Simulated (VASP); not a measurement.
# Cr2CuO4: magnetic orders, part 2 of 3

Is Cr2CuO4 a ferromagnet or an antiferromagnet at this level? The start is a cell from a database of measured crystal structures.

VASP 6.6.1, plane waves and PAW; the level of theory is named at each step.

Still holding for the runs below: The magnetic state follows from one typed start and may not be the lowest.

So far: The starting structure; Magnetic order, start order ferro.

### 2. Magnetic order, start order ferro (continued)

Level of this step: PBE, DFT+U (Cr d 3.5 eV, Cu d 6 eV), spin-polarised, from parallel moments; plane waves and PAW (Cr_pv, Cu, O) (VASP).

Force by atom:

| atom | x (eV/Å) | y (eV/Å) | z (eV/Å) | size |
| --- | --- | --- | --- | --- |
| Cr1 | 0.000 | 0.000 | 0.000 | 0.000 |
| Cr2 | 0.000 | 0.000 | 0.000 | 0.000 |
| Cr3 | 0.000 | 0.000 | 0.000 | 0.000 |
| Cr4 | 0.000 | 0.000 | 0.000 | 0.000 |
| Cu5 | 0.000 | 0.000 | 0.000 | 0.000 |
| Cu6 | 0.000 | 0.000 | 0.000 | 0.000 |
| O7 | 0.000 | -0.009 | -0.121 | 0.122 |
| O8 | 0.009 | 0.000 | -0.121 | 0.122 |
| O9 | 0.000 | 0.009 | -0.121 | 0.122 |
| O10 | -0.009 | 0.000 | -0.121 | 0.122 |
| O11 | 0.000 | 0.009 | 0.121 | 0.122 |
| O12 | 0.009 | 0.000 | 0.121 | 0.122 |
| O13 | 0.000 | -0.009 | 0.121 | 0.122 |
| O14 | -0.009 | 0.000 | 0.121 | 0.122 |

Spin density in the ac plane of the conventional cell at fractional y = 0.000, with atoms of Cr and Cu and O within 0.2 Å of it.

Values in e/Å³, 11 rows by 16 columns, each cell a mean:
```
 0.0  0.1  0.4  1.0  1.1  0.8  0.2  0.0  0.0  0.1  0.5  1.1  1.0  0.7  0.2  0.0
 0.0  0.1  0.8  2.3  2.7  1.4  0.3  0.0  0.0  0.1  0.8  2.2  2.7  1.4  0.3  0.0
 0.0  0.0  0.1  0.2  0.1  0.2  0.1  0.0  0.0  0.0  0.1  0.1  0.1  0.2  0.1  0.0
 0.0  0.0  0.0  0.0 -0.1 -0.1  0.0  0.0  0.0  0.0  0.0 -0.1  0.0  0.0  0.0  0.0
 0.0  0.0  0.0  0.0  0.0 -0.1  0.0  0.0  0.0  0.0  0.0 -0.1  0.0  0.0  0.0  0.0
 0.1  0.1  0.0  0.0  0.0  0.0  0.0  0.0  0.0  0.0  0.0  0.0  0.0  0.0  0.1  0.1
 0.0  0.0  0.0  0.0  0.0  0.0  0.0  0.0  0.0  0.0  0.0  0.0  0.0  0.0  0.0  0.0
 0.0  0.0  0.0  0.0  0.0  0.0  0.0  0.0  0.0  0.0  0.0  0.0  0.0  0.0  0.0  0.0
 0.0  0.0  0.0  0.0  0.0  0.0  0.0  0.1  0.1  0.1  0.0  0.0  0.0  0.0  0.0  0.0
 0.0  0.0 -0.1 -0.1  0.0  0.0  0.0  0.0  0.0  0.0  0.0  0.0 -0.1 -0.1  0.0  0.0
 0.0  0.0  0.0  0.0  0.0  0.0  0.0  0.0  0.0  0.0  0.0  0.0  0.0  0.0  0.0  0.0
```
Columns run along a (6.0 Å), rows up along c (7.8 Å), edges of the conventional cell, whose origin can differ from the input's. Atoms in or near the plane, at fractional coordinates: Cr at (0.75, 0.88), Cr at (0.25, 0.88), Cu at (0.00, 0.50), Cu at (0.50, 0.25), O at (0.22, 0.13), O at (0.78, 0.13), O at (0.72, 0.62), O at (0.28, 0.62).

Valence density in the ac plane of the conventional cell at fractional y = 0.000, with atoms of Cr and Cu and O within 0.2 Å of it. It is the smooth field of the valence electrons, not physical close to the nuclei.

Values in e/Å³, 11 rows by 16 columns, each cell a mean:
```
 0  0  1  4  5  2  0  0  0  0  1  4  5  2  0  0
 0  0  2  8  9  5  1  0  0  0  2  8 10  5  1  0
 0  0  0  1  1  1  0  0  0  0  1  1  1  1  0  0
 0  0  0  2  4  3  1  0  0  1  2  4  3  1  0  0
 4  1  1  2  5  4  1  0  0  1  3  5  3  1  1  3
13  5  1  0  0  0  0  0  0  0  0  0  0  0  2 10
 2  1  0  0  0  0  0  0  0  0  0  0  0  0  0  1
 0  0  0  0  0  0  1  5  7  3  0  0  0  0  0  0
 0  0  1  2  1  1  2  8 11  4  1  1  2  1  1  0
 0  1  3  7  5  1  0  1  1  0  1  3  6  5  2  0
 0  0  1  2  1  0  0  0  0  0  0  1  2  1  0  0
```
Columns run along a (6.0 Å), rows up along c (7.8 Å), edges of the conventional cell, whose origin can differ from the input's. Atoms in or near the plane, at fractional coordinates: Cr at (0.75, 0.88), Cr at (0.25, 0.88), Cu at (0.00, 0.50), Cu at (0.50, 0.25), O at (0.22, 0.13), O at (0.78, 0.13), O at (0.72, 0.62), O at (0.28, 0.62).

The largest moment at the end is 2.87 μB, and the moments of the cell sum to 11.53 μB.

### 3. Magnetic order, start order antiferro

This step: PBE, DFT+U (Cr d 3.5 eV, Cu d 6 eV), spin-polarised, from moments of both signs; plane waves and PAW (Cr_pv, Cu, O) (VASP 6.6.1).

Input file INCAR:

```
SYSTEM = Cr2CuO4
PREC = Normal
ENCUT = 480
EDIFF = 1E-06
NELM = 150
ISMEAR = -1
SIGMA = 0.1
LREAL = .FALSE.
ALGO = Normal
GGA = PE
NBANDS = 81
ISPIN = 2
MAGMOM = 3 -3 3 -3 1 -1 0 0 0 0 0 0 0 0
LDAU = .TRUE.
LDAUTYPE = 2
LDAUL = 2 2 -1
LDAUU = 3.5 6 0
LDAUJ = 0 0 0
LDAUPRINT = 1
LASPH = .TRUE.
LMAXMIX = 4
LORBIT = 11
LWAVE = .FALSE.
LCHARG = .TRUE.
KPAR = 4
AMIX = 0.2
BMIX = 1E-04
AMIX_MAG = 0.8
BMIX_MAG = 1E-04
```

Input file POSCAR:

```
Cr2CuO4
1.0
   -3.0143500000      3.0143500000      3.8901500000
    3.0143500000     -3.0143500000      3.8901500000
    3.0143500000      3.0143500000     -3.8901500000
Cr Cu O
4 2 8
Direct
    0.8750000000      0.1250000000      0.7500000000
    0.8750000000      0.6250000000      0.7500000000
    0.3750000000      0.1250000000      0.2500000000
    0.8750000000      0.1250000000      0.2500000000
    0.5000000000      0.5000000000      0.0000000000
    0.2500000000      0.7500000000      0.5000000000
    0.6636700000      0.3787400000      0.2849300000
    0.1287400000      0.3438100000      0.2150700000
    0.0938100000      0.3787400000      0.7150700000
    0.1287400000      0.9136700000      0.7849300000
    0.0863300000      0.8712600000      0.2150700000
    0.6212600000      0.3363300000      0.7150700000
    0.6561900000      0.8712600000      0.7849300000
    0.6212600000      0.9061900000      0.2849300000
```

Input file KPOINTS:

```
Automatic mesh
0
Gamma
6 6 6
0 0 0
```

PAW data sets: Cr_pv, Cu and O (PBE family, release 64).

On the command line:

```
> mpirun -np 4 vasp_std
```

Log:

```text
[... set-up lines as in an earlier step ...]
 entering main loop
       N       E                     dE             d eps       ncg     rms          rms(c)
DAV:   1     0.168417735203E+04    0.16842E+04   -0.56016E+04  9832   0.182E+03
DAV:   2     0.191599143544E+03   -0.14926E+04   -0.13724E+04  9936   0.539E+02
DAV:   3    -0.884352045610E+02   -0.28003E+03   -0.25475E+03 10202   0.228E+02
DAV:   4    -0.113166201914E+03   -0.24731E+02   -0.24138E+02 11917   0.714E+01
DAV:   5    -0.114330130587E+03   -0.11639E+01   -0.11607E+01 13295   0.166E+01    0.488E+01
DAV:   6    -0.961397334456E+02    0.18190E+02   -0.47896E+01 13376   0.457E+01    0.308E+01
DAV:   7    -0.949690076803E+02    0.11707E+01   -0.21660E+01 14324   0.581E+01    0.213E+01
DAV:   8    -0.953065603179E+02   -0.33755E+00   -0.63791E+00 14254   0.170E+01    0.172E+01
DAV:   9    -0.960497430451E+02   -0.74318E+00   -0.26069E+00 14173   0.181E+01    0.112E+01
DAV:  10    -0.957755822969E+02    0.27416E+00   -0.86663E-01 15215   0.291E+01    0.493E+00
DAV:  11    -0.959683305421E+02   -0.19275E+00   -0.12874E+00 14655   0.187E+01    0.223E+00
DAV:  12    -0.959532514631E+02    0.15079E-01   -0.29279E-01 14623   0.813E+00    0.100E+00
DAV:  13    -0.959553929810E+02   -0.21415E-02   -0.90522E-02 15504   0.315E+00    0.605E-01
DAV:  14    -0.959614082807E+02   -0.60153E-02   -0.12704E-02 14134   0.561E-01    0.462E-01
DAV:  15    -0.959632548644E+02   -0.18466E-02   -0.24280E-03 14176   0.127E+00    0.223E-01
DAV:  16    -0.959648785334E+02   -0.16237E-02   -0.36161E-03 15272   0.141E+00    0.816E-02
DAV:  17    -0.959652358150E+02   -0.35728E-03   -0.18477E-03 14096   0.200E-01    0.612E-02
DAV:  18    -0.959652992189E+02   -0.63404E-04   -0.14989E-04 15680   0.136E-01    0.417E-02
DAV:  19    -0.959653000393E+02   -0.82042E-06   -0.15862E-04 14632   0.328E-01    0.277E-02
DAV:  20    -0.959653128056E+02   -0.12766E-04   -0.90108E-05 14144   0.787E-02    0.156E-02
DAV:  21    -0.959653112288E+02    0.15768E-05   -0.52753E-06 10800   0.337E-02    0.844E-03
DAV:  22    -0.959653142482E+02   -0.30194E-05   -0.10000E-05 11392   0.280E-02    0.717E-03
DAV:  23    -0.959653143799E+02   -0.13167E-06   -0.11752E-06  7280   0.932E-03
   1 F= -.95965314E+02 E0= -.95964304E+02  d E =-.202031E-02  mag=    -0.0000
```

It took 2.1 min on 4 MPI ranks of Intel Xeon 6975P-C (Granite Rapids), shared host; peak memory 2 GiB.

From OUTCAR (step 3):

```text
 Found     30 irreducible k-points:

   NELECT =     118.0000    total number of electrons

atom =   1  type =  1  l = 2

 onsite density matrix

spin component  1

  0.3048  0.0000 -0.0000 -0.0314 -0.0000
  0.0000  0.9315  0.0688 -0.0000  0.0006
 -0.0000  0.0688  0.3301  0.0000 -0.0304
 -0.0314 -0.0000  0.0000  0.9396 -0.0000
 -0.0000  0.0006 -0.0304 -0.0000  0.9460

spin component  2

  0.2320 -0.0000  0.0000  0.0097 -0.0000
 -0.0000  0.0572 -0.0196  0.0000 -0.0018
  0.0000 -0.0196  0.2275  0.0000  0.0116
  0.0097  0.0000  0.0000  0.0535 -0.0000
 -0.0000 -0.0018  0.0116 -0.0000  0.0513

 occupancies and eigenvectors

  o =  0.0505  v =  0.0000  0.0000  0.0000  0.0000  0.0000  0.0000  0.1227 -0.0513  0.0000  0.9911      0.0000  0.0000  0.0000  0.0000  0.0000  0.0000  0.0000  0.0000  0.0000  0.0000
  o =  0.0529  v =  0.0000  0.0000  0.0000  0.0000  0.0000  0.0540  0.0000 -0.0000 -0.9985  0.0000      0.0000  0.0000  0.0000  0.0000  0.0000  0.0000  0.0000  0.0000  0.0000  0.0000
  o =  0.0550  v =  0.0000  0.0000  0.0000  0.0000  0.0000  0.0000 -0.9860 -0.1198  0.0000  0.1159      0.0000  0.0000  0.0000  0.0000  0.0000  0.0000  0.0000  0.0000  0.0000  0.0000
  o =  0.2305  v =  0.0000  0.0000  0.0000  0.0000  0.0000  0.0000  0.1128 -0.9915  0.0000 -0.0653      0.0000  0.0000  0.0000  0.0000  0.0000  0.0000  0.0000  0.0000  0.0000  0.0000
  o =  0.2325  v =  0.0000  0.0000  0.0000  0.0000  0.0000 -0.9985  0.0000 -0.0000 -0.0540  0.0000      0.0000  0.0000  0.0000  0.0000  0.0000  0.0000  0.0000  0.0000  0.0000  0.0000
  o =  0.3032  v = -0.9988  0.0000 -0.0000 -0.0494 -0.0000  0.0000  0.0000  0.0000  0.0000  0.0000      0.0000  0.0000  0.0000  0.0000  0.0000  0.0000  0.0000  0.0000  0.0000  0.0000
  o =  0.3209  v =  0.0000  0.1119 -0.9925  0.0000 -0.0484  0.0000  0.0000  0.0000  0.0000  0.0000      0.0000  0.0000  0.0000  0.0000  0.0000  0.0000  0.0000  0.0000  0.0000  0.0000
  o =  0.9384  v =  0.0000  0.9514  0.0929  0.0000  0.2936  0.0000  0.0000  0.0000  0.0000  0.0000      0.0000  0.0000  0.0000  0.0000  0.0000  0.0000  0.0000  0.0000  0.0000  0.0000
  o =  0.9412  v = -0.0494  0.0000  0.0000  0.9988  0.0000  0.0000  0.0000  0.0000  0.0000  0.0000      0.0000  0.0000  0.0000  0.0000  0.0000  0.0000  0.0000  0.0000  0.0000  0.0000
  o =  0.9483  v =  0.0000 -0.2869 -0.0789  0.0000  0.9547  0.0000  0.0000  0.0000  0.0000  0.0000      0.0000  0.0000  0.0000  0.0000  0.0000  0.0000  0.0000  0.0000  0.0000  0.0000

atom =   2  type =  1  l = 2

 onsite density matrix

spin component  1

  0.2320 -0.0097 -0.0000  0.0000 -0.0000
 -0.0097  0.0535  0.0000 -0.0000  0.0000
 -0.0000  0.0000  0.2275  0.0196 -0.0116
  0.0000 -0.0000  0.0196  0.0572 -0.0018
 -0.0000  0.0000 -0.0116 -0.0018  0.0513

spin component  2

  0.3048  0.0314  0.0000 -0.0000 -0.0000
  0.0314  0.9396 -0.0000  0.0000  0.0000
  0.0000 -0.0000  0.3301 -0.0688  0.0304
 -0.0000  0.0000 -0.0688  0.9315  0.0006
 -0.0000  0.0000  0.0304  0.0006  0.9460

 occupancies and eigenvectors

  o =  0.0505  v =  0.0000 -0.0000  0.0513  0.1227  0.9911  0.0000  0.0000  0.0000  0.0000  0.0000      0.0000  0.0000  0.0000  0.0000  0.0000  0.0000  0.0000  0.0000  0.0000  0.0000
  o =  0.0529  v =  0.0540  0.9985  0.0000 -0.0000  0.0000  0.0000  0.0000  0.0000  0.0000  0.0000      0.0000  0.0000  0.0000  0.0000  0.0000  0.0000  0.0000  0.0000  0.0000  0.0000
  o =  0.0550  v =  0.0000  0.0000 -0.1198  0.9860 -0.1159  0.0000  0.0000  0.0000  0.0000  0.0000      0.0000  0.0000  0.0000  0.0000  0.0000  0.0000  0.0000  0.0000  0.0000  0.0000
  o =  0.2305  v =  0.0000 -0.0000  0.9915  0.1128 -0.0653  0.0000  0.0000  0.0000  0.0000  0.0000      0.0000  0.0000  0.0000  0.0000  0.0000  0.0000  0.0000  0.0000  0.0000  0.0000
  o =  0.2325  v = -0.9985  0.0540  0.0000 -0.0000  0.0000  0.0000  0.0000  0.0000  0.0000  0.0000      0.0000  0.0000  0.0000  0.0000  0.0000  0.0000  0.0000  0.0000  0.0000  0.0000
  o =  0.3032  v =  0.0000  0.0000  0.0000  0.0000  0.0000 -0.9988  0.0494  0.0000 -0.0000 -0.0000      0.0000  0.0000  0.0000  0.0000  0.0000  0.0000  0.0000  0.0000  0.0000  0.0000
  o =  0.3209  v =  0.0000  0.0000  0.0000  0.0000  0.0000  0.0000  0.0000 -0.9925 -0.1119  0.0484      0.0000  0.0000  0.0000  0.0000  0.0000  0.0000  0.0000  0.0000  0.0000  0.0000
  o =  0.9384  v =  0.0000  0.0000  0.0000  0.0000  0.0000  0.0000  0.0000 -0.0929  0.9514  0.2936      0.0000  0.0000  0.0000  0.0000  0.0000  0.0000  0.0000  0.0000  0.0000  0.0000
  o =  0.9412  v =  0.0000  0.0000  0.0000  0.0000  0.0000 -0.0494 -0.9988 -0.0000  0.0000  0.0000      0.0000  0.0000  0.0000  0.0000  0.0000  0.0000  0.0000  0.0000  0.0000  0.0000
  o =  0.9483  v =  0.0000  0.0000  0.0000  0.0000  0.0000  0.0000 -0.0000  0.0789 -0.2869  0.9547      0.0000  0.0000  0.0000  0.0000  0.0000  0.0000  0.0000  0.0000  0.0000  0.0000

atom =   3  type =  1  l = 2

 onsite density matrix

spin component  1

  0.3048  0.0000 -0.0000  0.0314  0.0000
  0.0000  0.9315 -0.0688 -0.0000 -0.0006
 -0.0000 -0.0688  0.3301 -0.0000 -0.0304
  0.0314 -0.0000 -0.0000  0.9396  0.0000
  0.0000 -0.0006 -0.0304  0.0000  0.9460

spin component  2

  0.2320  0.0000  0.0000 -0.0097 -0.0000
  0.0000  0.0572  0.0196 -0.0000  0.0018
  0.0000  0.0196  0.2275 -0.0000  0.0116
 -0.0097 -0.0000 -0.0000  0.0535  0.0000
 -0.0000  0.0018  0.0116  0.0000  0.0513

 occupancies and eigenvectors

[...]
o =  0.9837  v =  0.0000  1.0000  0.0000  0.0000  0.0000  0.0000  0.0000  0.0000  0.0000  0.0000      0.0000  0.0000  0.0000  0.0000  0.0000  0.0000  0.0000  0.0000  0.0000  0.0000
  o =  0.9849  v =  0.0000  0.0000  0.0000 -1.0000  0.0000  0.0000  0.0000  0.0000  0.0000  0.0000      0.0000  0.0000  0.0000  0.0000  0.0000  0.0000  0.0000  0.0000  0.0000  0.0000
  o =  0.9856  v =  0.0000  0.0000  0.0000  0.0000  0.0000  0.0000  0.0000  0.0000 -1.0000  0.0000      0.0000  0.0000  0.0000  0.0000  0.0000  0.0000  0.0000  0.0000  0.0000  0.0000
  o =  0.9861  v =  0.0000  0.0000  0.0000  0.0000  0.0000  0.0000  1.0000  0.0000  0.0000  0.0000      0.0000  0.0000  0.0000  0.0000  0.0000  0.0000  0.0000  0.0000  0.0000  0.0000
  o =  1.0024  v =  0.0000  0.0000  0.0000  0.0000  0.0000  0.0000  0.0000 -0.0145  0.0000 -0.9999      0.0000  0.0000  0.0000  0.0000  0.0000  0.0000  0.0000  0.0000  0.0000  0.0000

 E-fermi :   5.8613

 spin component 1
 k-point     1 :       0.0000    0.0000    0.0000
  band No.  band energies     occupation
    ...
     55       4.4642      1.00000
     56       4.4904      1.00000
     57       4.5852      1.00000
     58       4.6161      1.00000
     59       4.6385      1.00000
     60       6.6410      0.00041
     61       9.1373      0.00000
     62       9.2364      0.00000
     63       9.2892      0.00000
     64       9.2941      0.00000
    ...

 k-point     2 :       0.1667    0.0000    0.0000
  band No.  band energies     occupation
    ...
     55       4.3921      1.00000
     56       4.4157      1.00000
     57       4.5694      1.00000
     58       4.6928      0.99999
     59       4.8018      0.99997
     60       6.6502      0.00037
     61       9.1015      0.00000
     62       9.1708      0.00000
     63       9.2638      0.00000
     64       9.4012      0.00000
    ...

 k-point     3 :       0.3333    0.0000   -0.0000
  band No.  band energies     occupation
    ...
     55       4.4170      1.00000
     56       4.5742      1.00000
     57       4.6432      0.99999
     58       4.8276      0.99997
     59       4.8793      0.99995
     60       6.6765      0.00029
     61       8.9484      0.00000
     62       9.1472      0.00000
     63       9.2200      0.00000
     64       9.3507      0.00000
    ...

 k-point     4 :       0.5000    0.0000    0.0000
  band No.  band energies     occupation
    ...
     55       4.4993      1.00000
     56       4.5713      1.00000
     57       4.7365      0.99999
     58       4.8785      0.99995
     59       4.8875      0.99994
     60       6.6922      0.00025
     61       8.8719      0.00000
     62       9.1514      0.00000
     63       9.2381      0.00000
     64       9.2513      0.00000
    ...

  Total        8.2941457      8.2941457      7.9781327      0.0000000      0.0000000      0.0000000
  in kB       93.9871646     93.9871646     90.4061856      0.0000000      0.0000000      0.0000000
  external PRESSURE =      92.7935050 kB  Pullay stress =       0.0000000 kB

 POSITION                                       TOTAL-FORCE (eV/Angst)
 -----------------------------------------------------------------------------------
      0.00000      4.52152      0.97254         0.000000      0.035952     -0.076386
      1.50717      3.01435      2.91761        -0.035952     -0.000000     -0.076386
      0.00000      1.50717      0.97254         0.000000     -0.035952     -0.076386
     -1.50717      3.01435      2.91761         0.035952     -0.000000     -0.076386
      0.00000      0.00000      3.89015         0.000000     -0.000000     -0.074958
      3.01435      0.00000      1.94508         0.000000     -0.000000     -0.074958
      0.00000      1.71776      2.94671         0.000000     -0.445981      0.424803
      1.29659      0.00000      1.00164         0.445981     -0.000000      0.424803
      3.01435      1.29659     -0.94344         0.000000      0.445981      0.424803
      4.73211      0.00000      1.00164        -0.445981     -0.000000      0.424803
      3.01435     -1.71776      2.88851         0.000000      0.389264     -0.310938
      1.29659      3.01435      0.94344         0.389264     -0.000000     -0.310938
      3.01435      1.71776      2.88851        -0.000000     -0.389264     -0.310938
      1.71776      0.00000      4.83359        -0.389264     -0.000000     -0.310938
 -----------------------------------------------------------------------------------
    total drift:                                0.000001      0.000001      0.000469

  FREE ENERGIE OF THE ION-ELECTRON SYSTEM (eV)
  ---------------------------------------------------
  free  energy   TOTEN  =       -95.9653143799 eV

  energy  without entropy=      -95.9632940653  energy(sigma->0) =      -95.96430422

 total charge
# of ion       s       p       d       tot
------------------------------------------
    1        0.312   6.371   4.041  10.724
    2        0.312   6.371   4.041  10.724
    3        0.312   6.371   4.041  10.724
    4        0.312   6.371   4.041  10.724
    5        0.349   0.388   9.104   9.841
    6        0.349   0.388   9.104   9.841
    7        1.559   3.513   0.000   5.072
    8        1.559   3.513   0.000   5.072
    9        1.559   3.513   0.000   5.072
   10        1.559   3.513   0.000   5.072
   11        1.558   3.515   0.000   5.074
   12        1.558   3.515   0.000   5.074
   13        1.558   3.515   0.000   5.074
   14        1.558   3.515   0.000   5.074
--------------------------------------------------
tot         14.416  54.372  34.372 103.160

 magnetization (x)
# of ion       s       p       d       tot
------------------------------------------
    1        0.022   0.030   2.825   2.877
    2       -0.022  -0.030  -2.825  -2.877
    3        0.022   0.030   2.825   2.877
    4       -0.022  -0.030  -2.825  -2.877
    5        0.001   0.011   0.735   0.747
    6       -0.001  -0.011  -0.735  -0.747
    7        0.004   0.045   0.000   0.049
    8       -0.004  -0.045   0.000  -0.049
    9        0.004   0.045   0.000   0.049
   10       -0.004  -0.045   0.000  -0.049
   11       -0.002  -0.026   0.000  -0.028
   12        0.002   0.026   0.000   0.028
   13       -0.002  -0.026   0.000  -0.028
   14        0.002   0.026   0.000   0.028
--------------------------------------------------
tot          0.000   0.000  -0.000  -0.000

[... 9 parts as in an earlier step ...]

[... 9 further parts left out ...]
```

The gap is read on the k-mesh alone, so it is an upper bound where the band edges lie off the mesh.

This step gave:

```yaml
electronic_cycles: 23
free_energy_toten: -95.9653 eV
energy_at_zero_smearing: -95.9643 eV
fermi_energy: 5.861 eV
metallic: no
gap_on_the_k_mesh: 1.078 eV
least_direct_gap_on_the_k_mesh: 1.078 eV
```

Spin moment in the PAW sphere by atom:

| atom | spin moment in the PAW sphere (μB) |
| --- | --- |
| Cr1 | 2.88 |
| Cr2 | -2.88 |
| Cr3 | 2.88 |
| Cr4 | -2.88 |
| Cu5 | 0.75 |
| Cu6 | -0.75 |
| O7 | 0.05 |
| O8 | -0.05 |
| O9 | 0.05 |
| O10 | -0.05 |
| O11 | -0.03 |
| O12 | 0.03 |
| O13 | -0.03 |
| O14 | 0.03 |

Force by atom:

| atom | x (eV/Å) | y (eV/Å) | z (eV/Å) | size |
| --- | --- | --- | --- | --- |
| Cr1 | 0.000 | 0.036 | -0.076 | 0.084 |
| Cr2 | -0.036 | 0.000 | -0.076 | 0.084 |
| Cr3 | 0.000 | -0.036 | -0.076 | 0.084 |
| Cr4 | 0.036 | 0.000 | -0.076 | 0.084 |
| Cu5 | 0.000 | 0.000 | -0.075 | 0.075 |
| Cu6 | 0.000 | 0.000 | -0.075 | 0.075 |
| O7 | 0.000 | -0.446 | 0.425 | 0.616 |
| O8 | 0.446 | 0.000 | 0.425 | 0.616 |
| O9 | 0.000 | 0.446 | 0.425 | 0.616 |
| O10 | -0.446 | 0.000 | 0.425 | 0.616 |
| O11 | 0.000 | 0.389 | -0.311 | 0.498 |
| O12 | 0.389 | 0.000 | -0.311 | 0.498 |
| O13 | 0.000 | -0.389 | -0.311 | 0.498 |
| O14 | -0.389 | 0.000 | -0.311 | 0.498 |

Spin density in the ac plane of the conventional cell at fractional y = 0.000, with atoms of Cr and Cu and O within 0.2 Å of it.

Ten even steps from '0' (-3.4 e/Å³) to '9' (1.3 e/Å³), each cell a mean:
```
77666667777666677
77532367776423467
77520257776400467
77643467776533567
77667667777676677
77777777777777777
77777777777777777
77777777777777777
77777777777777777
88777777777777778
99777777777777789
77777777777777777
77777777777777777
77777777777777777
77777776666777777
77777764445777777
77777776666777777
77777777777777777
77777777777777777
77777777777777777
77777777777777777
```
Columns run along a (6.0 Å), rows up along c (7.8 Å), edges of the conventional cell, whose origin can differ from the input's. Atoms in or near the plane, at fractional coordinates: Cr at (0.75, 0.88), Cr at (0.25, 0.88), Cu at (0.00, 0.50), Cu at (0.50, 0.25), O at (0.22, 0.13), O at (0.78, 0.13), O at (0.72, 0.62), O at (0.28, 0.62).

(Part 2 of 3 ends here.)

[Lines on the potential files, build, host, timing and source positions are cut from VASP's logs without a mark.]

[Logs are printed without paths, hosts, clocks, repeated set-up lines and the standing remarks that a program may print on its own settings, such as how far it seeks lower states.]

[Hosts, paths, dates, database ids (printed as entryN), source tags and the programs' standing remarks are cut or masked in the printed files.]

[Runs that stopped without an error message from VASP are left out.]

[In band tables of VASP the shares of atoms and orbitals are scaled to a sum of 1 inside the atoms' spheres.]
